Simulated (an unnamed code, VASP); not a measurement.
**Cross-check of SiC between VASP and the unnamed code**

Wanted: the spread between two codes on one cell, functional and k mesh. The cell is taken from a series of runs on this material, whose earlier steps may have relaxed, scaled, displaced or heated it; both programs get it as it stands.

Main program and level: unnamed code; plane waves, with VASP 6.6.1 beside it; LDA.

### Step 1. Set-up

The structure is hexagonal, space group P6_3mc (No. 186). The conventional cell has a = 2.967 Å, b = 2.967 Å, c = 10.081 Å, α = 90.00°, β = 90.00°, γ = 120.00°. Nearest to C lie 4 Si at 1.83 to 1.87 Å. Nearest to Si lie 4 C at 1.83 to 1.87 Å. Si has 4 C at 1.83 to 1.87 Å nearest. Farther neighbours are not listed.

### Step 2. The unnamed code: zone-centre phonons, LDA

The unnamed code runs on its PAW soft_1 files.

Second derivatives magnify differences that forces hide, and they need a tight electronic threshold.

File input.yaml:

```yaml
crystal:
  lattice:
    - [2.9667477015, 0.0, 0.0]
    - [-1.4833738508, 2.5692788761, 0.0]
    - [0.0, 0.0, 10.0811377809]
  atoms:
    - { symbol: C, position: [0.6666666667, 0.3333333333, 0.7510159359] }
    - { symbol: C, position: [0.3333333333, 0.6666666667, 0.2510159359] }
    - { symbol: C, position: [0.0, 0.0, 0.5015091404] }
    - { symbol: C, position: [0.0, 0.0, 0.0015091404] }
    - { symbol: Si, position: [0.6666666667, 0.3333333333, 0.936750765] }
    - { symbol: Si, position: [0.3333333333, 0.6666666667, 0.436750765] }
    - { symbol: Si, position: [0.0, 0.0, 0.6867231586] }
    - { symbol: Si, position: [0.0, 0.0, 0.1867231586] }
kpoints:
  mp_grid: { grid: [9, 9, 4] }
hamiltonian:
  xc: lda
  pseudopotentials: { kind: paw, paw: { folder: soft_1 }, xc_functional: pbe }
scf:
  occupations: { method: fixed }
output:
  eigenvalues: true
phonons:
  method: dfpt
  dielectric: true
  rigid_motions: translations
```

On the command line:

```bash
> dft run input.yaml --threads 8 --pin off --max-ram 16384MiB --backend cpu --events-out ev --progress --plain --runs-dir out
```

Numbers of over 12 decimals in the logs are rounded to 6 here.

What it wrote:

```text
Engine: dft, aarch64-unknown-linux-gnu
Pseudopotentials: kind: paw
Pseudopotential: C, paw, valence charge 4, recommended cutoff 420 eV (normal), soft_1/C.paw
Pseudopotential: Si, paw, valence charge 4, recommended cutoff 420 eV (normal), soft_1/Si.paw
Functional definition: SPW92
  exchange = slater_x
  correlation = pw_c
Crystal: 8 atoms, lattice volume = 76.842 Å³
Basis set: ecut = 420 eV, 1485 PW (Γ), exchange–correlation on 40×40×144 points (8 copies of the dense FFT grid, shifted against one another)
Bands: 24, of which v1, the nominal top of the filled ones, is band 16 counted from 1 (15 counted from 0)
Symmetry: 12 space group operations
k-points: 95 of 324 (irreducible under 2 space group operations, time reversal used)
Non-local potential: C, projectors of the file, l = 0: 2, l = 1: 2, l = 2: 1
Non-local potential: Si, projectors of the file, l = 0: 2, l = 1: 2, l = 2: 1
PAW form: soft (Blöchl's): semilocal exchange-correlation on the pseudo side does not see the compensation charge
PAW frozen core: C, regenerated for the run's functional, and the local potential with it (the file was generated under x = pbe(κ = 0.804, μ = 0.219515), c = pbe(β = 0.066725))
PAW frozen core: Si, regenerated for the run's functional, and the local potential with it (the file was generated under x = pbe(κ = 0.804, μ = 0.219515), c = pbe(β = 0.066725))
PAW one-centre angular grid: C, 110 points (default); XC on 64 Gauss nodes
PAW one-centre angular grid: Si, 110 points (default); XC on 64 Gauss nodes
Initial density: superposition of atomic densities (chi_scale 0.1, normalization cell, long waves kept (reshape's long-wave potential 0.00 eV rms))
Initial wavefunctions: pseudopotential atomic-orbital guess
Functional: x = slater, c = lda
SCF iter   1: F=—  HF=-3415.589503 eV  |F-HF|=—  |Δ(HF+E_count)|=         —  Δρ=1.53e-1  dr2=2.11e1  ethr=3.10e-3  ⟨swp⟩=5.0  Hψ=10640  notcnv=0  defer=524
preconditioner: auto → none  [insulator: Δε(μ)=4.099 eV  Ē_g=13.366 eV  n_scr=6 (ndim 8)  ℏωp=24.0 eV  f_vac=0.000  ε∞_Penn≈4.2]
SCF iter   2: F=—  HF=-3408.913809 eV  |F-HF|=—  |Δ(HF+E_count)|=    6.68e0  Δρ=5.01e-2  dr2=1.17e0  ethr=3.10e-3  ⟨swp⟩=4.1  Hψ=6368  notcnv=0  defer=555
SCF iter   3: F=—  HF=-3408.561314 eV  |F-HF|=—  |Δ(HF+E_count)|=   3.52e-1  Δρ=1.90e-2  dr2=1.40e-1  ethr=3.10e-3  ⟨swp⟩=2.5  Hψ=4329  notcnv=0  defer=548
SCF iter   4: F=—  HF=-3408.528470 eV  |F-HF|=—  |Δ(HF+E_count)|=   3.28e-2  Δρ=1.70e-3  dr2=1.20e-3  ethr=4.36e-4  ⟨swp⟩=2.6  Hψ=3157  notcnv=0  defer=570
SCF iter   5: F=—  HF=-3408.528561 eV  |F-HF|=—  |Δ(HF+E_count)|=   9.15e-5  Δρ=2.95e-4  dr2=2.04e-4  ethr=3.75e-6  ⟨swp⟩=2.3  Hψ=3508  notcnv=0  defer=570
SCF iter   6: F=—  HF=-3408.528513 eV  |F-HF|=—  |Δ(HF+E_count)|=   4.83e-5  Δρ=1.22e-4  dr2=1.42e-5  ethr=6.36e-7  ⟨swp⟩=2.0  Hψ=3015  notcnv=0  defer=556
SCF iter   7: F=—  HF=-3408.528514 eV  |F-HF|=—  |Δ(HF+E_count)|=   1.22e-6  Δρ=4.71e-5  dr2=1.99e-6  ethr=4.43e-8  ⟨swp⟩=2.0  Hψ=3014  notcnv=0  defer=424
SCF iter   8: F=—  HF=-3408.528511 eV  |F-HF|=—  |Δ(HF+E_count)|=   2.65e-6  Δρ=9.91e-6  dr2=4.34e-8  ethr=6.22e-9  ⟨swp⟩=2.5  Hψ=3774  notcnv=0  defer=334
SCF iter   9: F=—  HF=-3408.528511 eV  |F-HF|=—  |Δ(HF+E_count)|=   6.50e-9  Δρ=2.31e-6  dr2=1.70e-9  ethr=1.36e-10  ⟨swp⟩=2.3  Hψ=3230  notcnv=0  defer=334
SCF iter  10: F=-3408.528511 eV  HF=-3408.528511 eV  |F-HF|=5.91e-12  |Δ(HF+E_count)|=  3.02e-10  Δρ=3.20e-7  dr2=2.97e-11  ethr=1.00e-12  ⟨swp⟩=17.0  Hψ=18829  notcnv=0
SCF 1 converged in 10 iterations: F = -3408.528511 eV  dr2 = 2.97e-11
  greatest PAW one-centre occupation: 0.649 electrons in one spin orbital (limit 2), on the C atom at site 1 (counted from 0), in its partial waves of l = 0
NSCF: frozen V_eff on 4 k-points
DFPT response loops at Γ: preconditioner auto → Resta (q_TF=auto, 2.358 Å⁻¹)  ε∞=5.4 (no band partly filled); β = 1.00, the filter's whole step (`scf.mixing.beta` (0.50) is not read by the response loops at its default; to damp them type it under 1.00, their step now; it binds the ground state too); Broyden in place of MSR1
── the response to a field inside a basis, on 10×10×4 k-points: an SCF that follows is theirs, and a resumed run solves both again ──
Bands: 17, of which v1, the nominal top of the filled ones, is band 16 counted from 1 (15 counted from 0)
k-points: 60 of 400 (irreducible under 4 space group operations, time reversal used)
Initial density: handed on by an earlier stage of this run
Initial wavefunctions: pseudopotential atomic-orbital guess (no wavefunctions were taken with the density)
Eigensolver: Dense (60 Hₖ)
SCF iter   1: F=—  HF=-3408.518544 eV  |F-HF|=—  |Δ(HF+E_count)|=         —  Δρ=1.36e-4  dr2=3.39e-6  ethr=1.00e-1
preconditioner: auto → none  [insulator: Δε(μ)=2.104 eV  Ē_g=10.014 eV  n_scr=6 (ndim 8)  ℏωp=24.0 eV  f_vac=0.000  ε∞_Penn≈6.7]
SCF iter   2: F=—  HF=-3408.518545 eV  |F-HF|=—  |Δ(HF+E_count)|=   5.24e-7  Δρ=6.63e-5  dr2=7.44e-7  ethr=1.06e-8
SCF iter   3: F=-3408.518545 eV  HF=-3408.518545 eV  |F-HF|=6.63e-8  |Δ(HF+E_count)|=   2.60e-7  Δρ=6.86e-6  dr2=7.78e-8  ethr=2.33e-9
SCF 1 converged in 3 iterations: F = -3408.518545 eV  dr2 = 7.78e-8
  greatest PAW one-centre occupation: 0.650 electrons in one spin orbital (limit 2), on the C atom at site 1 (counted from 0), in its partial waves of l = 0
DFPT response loops at Γ: preconditioner auto → Resta (q_TF=auto, 2.358 Å⁻¹)  ε∞=5.3 (no band partly filled); β = 1.00, the filter's whole step (`scf.mixing.beta` (0.50) is not read by the response loops at its default; to damp them type it under 1.00, their step now; it binds the ground state too); Broyden in place of MSR1
WARN: field response: ε∞ stands inside a basis, on 10×10×4 points; the force constants stand on the 9×9×4 k-mesh, whose period is 13.98 times the interband length at k = (0.0000, 0.4444, 0.0000), direct gap 3.257 eV, under 14: take them and everything formed from them as unconverged, and compare with a denser kpoints.mp_grid
SCF converged after 10 iterations
Free energy (F): -3408.528511 eV
Harris-Foulkes:  -3408.528511 eV  (|F-HF|=5.91e-12)
Internal energy: -3408.528511 eV  (E = F + TS)
E sigma→0 (E₀):  -3408.528511 eV
Fermi energy:    10.421341 eV
--- Per-component energies (eV) ---
  E_band       = 132.642020
  E_kinetic    = 549.335431
  E_local      = -370.841317  (includes V_loc(G=0)·N_el)
  E_nonlocal   = 192.320248
  E_hartree    = 123.877499
  E_xc         = -424.993501
  E_vxc        = -441.742753  (∫ρ·V_xc dr)
  E_paw        = -2311.753382  (= ΣΔE_a)
  E_vpaw       = -44.184736  (= ΣTr[D̂ρ^β])
  E_aug_tail   = 0.000185  (compensation charges beyond the density's cutoff)
  E_ewald      = -1167.062327
  E_core_change = 0.588653  (= ΣΔE_core)
  E_smearing   = -0.000000  (= −TS)
  E_closure    = 0.000000  (closes the sum)
  Σ components = -3408.528511   (vs F -3408.528511, Δ=0.00e0)
--- Band table (eV; the first three rows and the last of 95) ---
  k-point 0: bands = [... 12 lower, 9.8980, 9.9129, 10.4213, 10.4213, 16.4490, 16.6738, 17.0294, 17.5770, ... 4 higher]
  k-point 1: bands = [... 12 lower, 10.0534, 10.0534, 10.3726, 10.3726, 16.5724, 16.9123, 16.9458, 17.6877, ... 4 higher]
  k-point 2: bands = [... 12 lower, 10.2389, 10.2389, 10.2389, 10.2389, 16.7257, 16.7257, 17.6035, 17.6035, ... 4 higher]
  k-point 94: bands = [... 12 lower, 6.8780, 6.8780, 8.6808, 8.6808, 14.4691, 14.4691, 15.6778, 15.6778, ... 4 higher]
--- Phonons (Γ-DFPT): 8 representative perturbations + reference, on 95 of 324 k-points (Σ response iterations 26) ---
  k mesh reduced under 2 symmetry operations, with k and −k counted as one. Each operation leaves every solved perturbation unchanged. A smaller set is not considered because the run solves the response to a homogeneous field
  ASR residual: 1.417e-4 → 0.000e0 eV/Å²; symmetrization residual: 1.649e-6 eV/Å²
  ASR residual per site (eV/Å²): 4.84e-5 4.84e-5 9.12e-5 9.12e-5 8.23e-5 8.23e-5 1.42e-4 1.42e-4
  Γ frequencies (cm⁻¹): 0.00 0.00 0.00 190.05 190.05 197.10 197.10 255.74 255.74 411.03 417.78 627.97 815.17 834.39 834.39 842.55 842.55 848.66 848.66 859.91 859.91 870.64 949.87 958.48
  ε∞ (high-frequency dielectric tensor):
        6.804885    -0.000000    -0.000000
       -0.000000     6.804885    -0.000000
       -0.000000    -0.000000     7.342792
  ε⁰ (static dielectric tensor: ions relaxed, cell fixed):
        9.893911    -0.000000     0.000000
       -0.000000     9.893911     0.000000
        0.000000     0.000000    11.053762
  ε⁰ − ε∞ (ionic part):
        3.089026     0.000000     0.000000
        0.000000     3.089026     0.000000
        0.000000     0.000000     3.710969
  softest optical mode at Γ: 190.05 cm⁻¹; the repairs (sum rule, projections) moved no ω² at Γ by more than (1.72 cm⁻¹)²
  Born effective charges Z* (e; rows j = field, columns β = displacement):
    site 0:
        -2.75322    0.00000   -0.00000
         0.00000   -2.75322   -0.00000
         0.00000    0.00000   -2.81427
    site 1:
        -2.75322    0.00000    0.00000
         0.00000   -2.75322    0.00000
        -0.00000   -0.00000   -2.81427
    site 2:
        -2.72457    0.00000   -0.00000
         0.00000   -2.72457    0.00000
        -0.00000    0.00000   -2.87573
    site 3:
        -2.72457    0.00000    0.00000
         0.00000   -2.72457   -0.00000
         0.00000   -0.00000   -2.87573
    site 4:
         2.73284   -0.00000   -0.00000
        -0.00000    2.73284   -0.00000
        -0.00000   -0.00000    2.73502
    site 5:
[...]
site 6:
[...]
site 7:
[...]
Z* charge neutrality: 1.235e-2 e pre-enforcement
  solved inside a basis spanned on kpoints, on 10×10×4 k-points, its susceptibility summed on 14×14×4: ε∞ is read to err by 2.8e-2, Z* by 1.7e-2 e (field_mesh: kpoints solves on kpoints); Z* is corrected for what the basis lacks
  optical modes at Γ without the LO–TO term, one row a degenerate level:
      ω (cm⁻¹)  modes    IR ((D/Å)²/amu)
[...]
optical modes at Γ + LO–TO along q̂ = [1.0000, 0.0000, 0.0000]:
      ω (cm⁻¹)  modes    IR ((D/Å)²/amu)
[...]
optical modes at Γ + LO–TO along q̂ = [0.0000, 1.0000, 0.0000]:
      ω (cm⁻¹)  modes    IR ((D/Å)²/amu)
[...]
optical modes at Γ + LO–TO along q̂ = [0.0000, 0.0000, 1.0000]:
      ω (cm⁻¹)  modes    IR ((D/Å)²/amu)
[...]
834.39      2             0.0223
        842.55      2             0.0000
        848.66      2             0.0000
        859.91      2           164.5490
        870.38      1             0.0456
        949.87      1             0.0000
        958.48      1             0.0000
       1000.31      1            88.7705
```

Elapsed: 61 s, on 8 threads of Arm Neoverse N1, shared host; peak memory 0.98 GiB.

Reading the cycles: dr2 is the Hartree energy of the density residual (eV), the measure of convergence; HF is the Harris–Foulkes estimate of the energy, which meets the free energy F at convergence.

(Part 1 of 3 ends here.)

[Lines on the potential files, build, host, timing and source positions are cut from VASP's logs without a mark.]

[Logs are printed without paths, hosts, clocks, repeated set-up lines and the standing remarks that a program may print on its own settings, such as how far it seeks lower states.]

[Hosts, paths, dates, database ids (printed as entryN), source tags and the programs' standing remarks are cut or masked in the printed files.]

[VASP runs that did not converge can be left out without a line of their own.]
